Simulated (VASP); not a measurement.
# NaGdHf2O6 (Fm-3m) in VASP: single point with PBEsol

Aim: the single point of NaGdHf2O6 with PBEsol.

Program: VASP 6.6.1. These are calculated values, not measurements. Logs are shortened: lines on timing, memory, paths and dates and some standing lists are left out, and cuts for length are marked.

## 1. The cell of the first run

The structure is cubic, space group Fm-3m (No. 225). The conventional cell has a = 8.182 Å, b = 8.182 Å, c = 8.182 Å, α = 90.00°, β = 90.00°, γ = 90.00°. Within 3.8 Å of Na (site symmetry m-3m) lie 12 O at 2.89 Å and 8 Hf at 3.54 Å. Within 3.8 Å of Gd (site symmetry m-3m) lie 12 O at 2.89 Å and 8 Hf at 3.54 Å. Hf (site symmetry -43m) has 6 O at 2.05 Å within 2.7 Å. Within 2.7 Å of O (site symmetry mmm) lie 2 Hf at 2.05 Å.

## 2. Single point, PBEsol, collinear spin, ferromagnetic start

File INCAR:

```
PREC = Accurate
ENCUT = 600
EDIFF = 1E-6
ISMEAR = -1
SIGMA = 0.1
LREAL = False
LASPH = True
NELM = 200
ALGO = Normal
ISIF = 2
LWAVE = False
LCHARG = False
ISPIN = 2
MAGMOM = 0 7 0 0 0 0 0 0 0 0
LORBIT = 11
LMAXMIX = 6
GGA = PS
NBANDS = 56
GGA_COMPAT = False
```

File KPOINTS:

```
Automatic mesh
0
Gamma
  5 5 5
```

File POSCAR:

```
NaGdHf2O6
1.0
    0.0000000000      4.0909900000      4.0909900000
    4.0909900000      0.0000000000      4.0909900000
    4.0909900000      4.0909900000      0.0000000000
Na Gd Hf O
1 1 2 6
Direct
    0.0000000000      0.0000000000      0.0000000000
    0.5000000000      0.5000000000      0.5000000000
    0.2500000000      0.2500000000      0.2500000000
    0.7500000000      0.7500000000      0.7500000000
    0.5000000000      0.5000000000      0.0000000000
    0.0000000000      0.0000000000      0.5000000000
    0.0000000000      0.5000000000      0.5000000000
    0.5000000000      0.0000000000      0.0000000000
    0.5000000000      0.0000000000      0.5000000000
    0.0000000000      0.5000000000      0.0000000000
```

Potentials or basis: VASP PAW PBE potentials, release 64 (Na_pv, Gd, Hf_pv, O).

Started as:

```
$ cat potpaw_PBE.64/Na_pv/POTCAR potpaw_PBE.64/Gd/POTCAR potpaw_PBE.64/Hf_pv/POTCAR potpaw_PBE.64/O/POTCAR > POTCAR
$ mpirun -np 1 vasp_std > vasp.out
```

OUTCAR:

```text
PREC = Accurate
   ENCUT = 600
   EDIFF = 1E-6
   ISMEAR = -1
   LREAL = False
   LASPH = True
   NELM = 200
   ISIF = 2
   ISPIN = 2
   LORBIT = 11
   GGA = PS

 ion  position               nearest neighbor table
   1  0.000  0.000  0.000-
   2  0.500  0.500  0.500-   3 3.54   3 3.54   3 3.54   3 3.54   4 3.54   4 3.54   4 3.54   4 3.54

   3  0.250  0.250  0.250-   5 2.05   6 2.05   7 2.05   8 2.05   9 2.05  10 2.05   2 3.54   2 3.54
                             2 3.54   2 3.54
   4  0.750  0.750  0.750-   5 2.05   6 2.05   7 2.05   8 2.05   9 2.05  10 2.05   2 3.54   2 3.54
                             2 3.54   2 3.54
   5  0.500  0.500  0.000-   3 2.05   4 2.05
   6  0.000  0.000  0.500-   3 2.05   4 2.05
   7  0.000  0.500  0.500-   3 2.05   4 2.05
   8  0.500  0.000  0.000-   3 2.05   4 2.05
   9  0.500  0.000  0.500-   3 2.05   4 2.05
  10  0.000  0.500  0.000-   3 2.05   4 2.05

  LATTYP: Found a face centered cubic cell.
 ALAT       =     8.1819800000

  Lattice vectors:

 A1 = (   0.0000000000,   4.0909900000,   4.0909900000)
 A2 = (   4.0909900000,   0.0000000000,   4.0909900000)
 A3 = (   4.0909900000,   4.0909900000,   0.0000000000)

Analysis of symmetry for initial positions (statically):
=====================================================================
 Subroutine PRICEL returns:
 Original cell was already a primitive cell.

 Routine SETGRP: Setting up the symmetry group for a
 face centered cubic supercell.

 Subroutine GETGRP returns: Found 48 space group operations
 (whereof 48 operations were pure point group operations)
 out of a pool of 48 trial point group operations.

The static configuration has the point symmetry O_h .

Analysis of symmetry for dynamics (positions and initial velocities):
=====================================================================
 Subroutine PRICEL returns:
 Original cell was already a primitive cell.

 Routine SETGRP: Setting up the symmetry group for a
 face centered cubic supercell.

 Subroutine GETGRP returns: Found 48 space group operations
 (whereof 48 operations were pure point group operations)
 out of a pool of 48 trial point group operations.

The dynamic configuration has the point symmetry O_h .

Analysis of structural, dynamic, and magnetic symmetry:
=====================================================================
 Subroutine PRICEL returns:
 Original cell was already a primitive cell.

 Routine SETGRP: Setting up the symmetry group for a
 face centered cubic supercell.

 Subroutine GETGRP returns: Found 48 space group operations
 (whereof 48 operations were pure point group operations)
 out of a pool of 48 trial point group operations.

The overall configuration has the point symmetry O_h .

 Subroutine INISYM returns: Found 48 space group operations
 (whereof 48 operations are pure point group operations),
 and found     1 'primitive' translations

----------------------------------------------------------------------------------------

                                     Primitive cell

  volume of cell :     136.9352

  direct lattice vectors                    reciprocal lattice vectors
     0.000000000  4.090990000  4.090990000    -0.122219805  0.122219805  0.122219805
     4.090990000  0.000000000  4.090990000     0.122219805 -0.122219805  0.122219805
     4.090990000  4.090990000  0.000000000     0.122219805  0.122219805 -0.122219805

  length of vectors
     5.785533542  5.785533542  5.785533542     0.211690912  0.211690912  0.211690912

  position of ions in fractional coordinates (direct lattice)
     0.000000000  0.000000000  0.000000000
     0.500000000  0.500000000  0.500000000
     0.250000000  0.250000000  0.250000000
     0.750000000  0.750000000  0.750000000
     0.500000000  0.500000000  0.000000000
     0.000000000  0.000000000  0.500000000
     0.000000000  0.500000000  0.500000000
[... 62 lines left out ...]
   NGXF,Y,Z  is equivalent  to a cutoff of  27.59, 27.59, 27.59 a.u.
 SYSTEM =  unknown system
   PREC   = accura    normal or accurate (medium, high low for compatibility)
   ISTART =      0    job   : 0-new  1-cont  2-samecut
   ICHARG =      2    charge: 1-file 2-atom 10-const
   ISPIN  =      2    spin polarized calculation?
   LNONCOLLINEAR =      F non collinear calculations
   LSORBIT =      F    spin-orbit coupling
   LASPH  =      T    aspherical Exc in radial PAW
   ENCUT  =  600.0 eV  44.10 Ry    6.64 a.u.  11.56 11.56 11.56*2*pi/ulx,y,z
   NELM   =    200;   NELMIN=  2; NELMDL= -5     # of ELM steps
   EDIFF  = 0.1E-05   stopping-criterion for ELM
   LREAL  =      F    real-space projection
   EDIFFG = 0.1E-04   stopping-criterion for IOM
   NSW    =      0    number of steps for IOM
   IBRION =     -1    ionic relax: 0-MD 1-quasi-New 2-CG
   NFREE  =      0    steps in history (QN), initial steepest desc. (CG)
   ISIF   =      2    stress and relaxation
   ISYM   =      2    0-nonsym 1-usesym 2-fastsym
   POTIM  = 0.5000    time-step for ionic-motion
   TEBEG  =    0.0;   TEEND  =   0.0 temperature during run
   PSTRESS=    0.0 pullay stress
   NELECT =      81.0000    total number of electrons
   NUPDOWN=      -1.0000    fix difference up-down
   EMIN   =  10.00;   EMAX   =-10.00  energy-range for DOS
   EFERMI =   0.00;   METHOD = LEGACY
   ISMEAR =    -1;   SIGMA  =   0.10  broadening in eV -4-tet -1-fermi 0-gaus
   EFERMI_NEDOS =   21; number of points for ismear=-14 and -15
   IALGO  =     38    algorithm
   IMIX   =      4    mixing-type and parameters
     AMIX     =   0.40;   BMIX     =  1.00
     AMIX_MAG =   1.60;   BMIX_MAG =  1.00
  volume/ion in A,a.u.               =      13.69        92.41
  Fermi-wavevector in a.u.,A,eV,Ry     =   1.374247  2.596950 25.695343  1.888554
  Thomas-Fermi vector in A             =   2.499691
   LORBIT       =     11    0 simple, 1 ext, 2 COOP (PROOUT), +10 PAW based schemes
   GGA     = PS    functional components
   LHFCALC =     F    Hartree Fock is set to
   AEXX    =    0.0000 exact exchange contribution
   IVDW    =     0    specifies the selected vdW correction
   LEPSILON=     F    determine dielectric tensor
   LRPA    =     F    only Hartree local field effects (RPA)
 spin polarized calculation
  energy-cutoff  :      600.00
  volume of cell :      136.94
 maximum number of plane-waves:      4621
 NGX is ok and might be reduce to    48
   NGX = 23   NGY = 23   NGZ = 23

 number of electron      80.9999975 magnetization       6.9772154

 Free energy of the ion-electron system (eV)
  ---------------------------------------------------
  ext. energy  EPLUGINS =         0.00000000
  ---------------------------------------------------
  free energy    TOTEN  =       -96.71487033 eV

  energy without entropy =      -96.68883226  energy(sigma->0) =      -96.70185129

 E-fermi :   2.2100     XC(G=0): -10.7621

 val. band max:        1.9177363132   @ k =   0.0000   0.0000   0.0000
 cond. band min:       2.7479489311   @ k =   0.4000   0.4000   0.0000
 fundamental gap:      0.8302126179
 Fermi energy:         2.2100287064

 spin component 1

 k-point     1 :       0.0000    0.0000    0.0000
  band No.  band energies     occupation
      1     -43.0764      1.00000
      2     -26.7703      1.00000
      3     -26.7703      1.00000
      4     -26.7703      1.00000
      5     -26.6125      1.00000
      6     -26.6125      1.00000
[... 539 lines left out ...]
     51       8.0299      0.00000
     52       8.3456      0.00000
 Fermi energy:         2.2100287064

 spin component 2

 k-point     1 :       0.0000    0.0000    0.0000
  band No.  band energies     occupation
      1     -39.9790      1.00000
      2     -26.7707      1.00000
      3     -26.7707      1.00000
      4     -26.7707      1.00000
      5     -26.6129      1.00000
      6     -26.6129      1.00000
[... 539 lines left out ...]
     51       8.1680      0.00000
     52       8.5935      0.00000
 [bands above 52 left out]

------------------------ aborting loop because EDIFF is reached ----------------------------------------

  FORCE on cell =-STRESS in cart. coord.  units (eV):
  Direction    XX          YY          ZZ          XY          YZ          ZX
  --------------------------------------------------------------------------------------
  -------------------------------------------------------------------------------------
  Total       -4.5168338     -4.5168338     -4.5168338      0.0000000      0.0000000     -0.0000000
  in kB      -52.8481076    -52.8481076    -52.8481076      0.0000000      0.0000000     -0.0000000
  external PRESSURE =     -52.8481076 kB  Pullay stress =       0.0000000 kB

 VOLUME and BASIS-vectors are now :
 -----------------------------------------------------------------------------
  energy-cutoff  :      600.00
  volume of cell :      136.94
      direct lattice vectors                 reciprocal lattice vectors
     0.000000000  4.090990000  4.090990000    -0.122219805  0.122219805  0.122219805
     4.090990000  0.000000000  4.090990000     0.122219805 -0.122219805  0.122219805
     4.090990000  4.090990000  0.000000000     0.122219805  0.122219805 -0.122219805

 POSITION                                       TOTAL-FORCE (eV/Angst)
 -----------------------------------------------------------------------------------
      0.00000      0.00000      0.00000         0.000000      0.000000     -0.000000
      4.09099      4.09099      4.09099         0.000000      0.000000     -0.000000
      2.04549      2.04549      2.04549         0.000000      0.000000      0.000000
      6.13648      6.13648      6.13648        -0.000000     -0.000000     -0.000000
      2.04549      2.04549      4.09099         0.000000      0.000000     -0.000000
      2.04549      2.04549      0.00000         0.000000      0.000000     -0.000000
      4.09099      2.04549      2.04549         0.000000      0.000000     -0.000000
      0.00000      2.04549      2.04549         0.000000      0.000000     -0.000000
      2.04549      4.09099      2.04549         0.000000      0.000000     -0.000000
      2.04549      0.00000      2.04549         0.000000      0.000000     -0.000000
 -----------------------------------------------------------------------------------
    total drift:                               -0.000000      0.000000      0.000000

  FREE ENERGIE OF THE ION-ELECTRON SYSTEM (eV)
  ---------------------------------------------------
  free  energy   TOTEN  =       -96.7148703300 eV

  energy  without entropy=      -96.6888322573  energy(sigma->0) =      -96.70185129

 total charge

# of ion       s       p       d       f       tot
--------------------------------------------------
    1        0.028   5.970   0.000   0.000   5.998
    2        1.999   5.588   0.279   7.057  14.923
    3        0.359   6.816   1.606   0.000   8.782
    4        0.359   6.816   1.606   0.000   8.782
    5        1.554   3.474   0.000   0.000   5.028
    6        1.554   3.474   0.000   0.000   5.028
    7        1.554   3.474   0.000   0.000   5.028
    8        1.554   3.474   0.000   0.000   5.028
    9        1.554   3.474   0.000   0.000   5.028
   10        1.554   3.474   0.000   0.000   5.028
--------------------------------------------------
tot         12.069  46.036   3.491   7.057  68.654

 magnetization (x)

# of ion       s       p       d       f       tot
--------------------------------------------------
    1       -0.000  -0.000   0.000   0.000  -0.000
    2       -0.009  -0.078   0.034   6.796   6.744
    3        0.000  -0.000  -0.001   0.000  -0.002
    4        0.000  -0.000  -0.001   0.000  -0.002
    5        0.000   0.005   0.000   0.000   0.005
    6        0.000   0.005   0.000   0.000   0.005
    7        0.000   0.005   0.000   0.000   0.005
    8        0.000   0.005   0.000   0.000   0.005
    9        0.000   0.005   0.000   0.000   0.005
   10        0.000   0.005   0.000   0.000   0.005
--------------------------------------------------
tot         -0.007  -0.050   0.032   6.796   6.770
```

Wall time 26 min (1 thread of AMD EPYC 7R43 (Zen 3), shared host); peak memory 0.47 GiB.

Results:

```yaml
Free_energy: -96.7149 eV
Pressure: -5.3 GPa
Band_gap_on_the_k_mesh: 0.83 eV (least direct gap 0.87 eV)
Net_moment: 6.98 μB per cell
Site_moments: Na -0.00; Gd +6.74; Hf -0.00; O +0.01 μB
Valence_electrons_inside_the_program's_atomic_spheres: Na 6.00; Gd 14.92; Hf 8.78; O 5.03
```

Caveat: the cell stands under tension; the PAW data sets were made with another functional, which shifts forces and pressure a little; spin-orbit coupling is left out, which moves the levels of the heavy elements; an odd mesh through Γ misses points on the zone boundary, where band edges can lie; a cell with one magnetic atom can't hold antiferromagnetic order, which such compounds often take; semilocal functionals describe open f shells poorly, which spoils levels, moments and volumes.
